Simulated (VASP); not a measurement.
**ZnSiP2 (chalcopyrite): computed properties**

Calculation: r2SCAN meta-GGA, VASP's PBE PAW potentials (set 64) (plane waves; VASP).

For ZnSiP$_{2}$, the space group comes out as I-42d (122) and the cell is a = 5.370 Å, b = 5.370 Å, c = 10.455 Å, α = 90.00°, β = 90.00°, γ = 90.00°. The volume per atom comes out as 18.85 Å³/atom and the band gap (over mesh and band path) comes out as 1.56 eV. The smallest direct gap (over mesh and band path) is 1.56 eV, the band-edge character is direct, Γ to Γ and the density comes out as 3.42 g/cm³.

Space group I-42d (No. 122); a = b = 5.3704 Å, c = 10.4552 Å, α = β = γ = 90.00°

| atom | site | symmetry | x | y | z |
|---|---|---|---|---|---|
| Zn | 4a | -4.. | 0.0000 | 0.0000 | 0.0000 |
| Si | 4b | -4.. | 0.0000 | 0.0000 | 0.5000 |
| P | 8d | .2. | 0.2670 | 0.2500 | 0.1250 |
(The calculation used a cell of 8 atoms; values per cell refer to that cell.)

Measured: a 5.399 Å at 293 K (computed value off by -0.5 %), c 10.450 Å at 293 K (computed value off by +0.0 %), as given by Aaron D. Martinez et al., Energy & Environmental Science (2015), arXiv:1506.05371. The calculation is for a static lattice, while the measured a, c hold thermal and zero-point effects, which are part of the difference.

The compound is ZnSiP2 in the chalcopyrite structure. It was relaxed first. Symmetry was kept, so distortions that lower it aren't found.
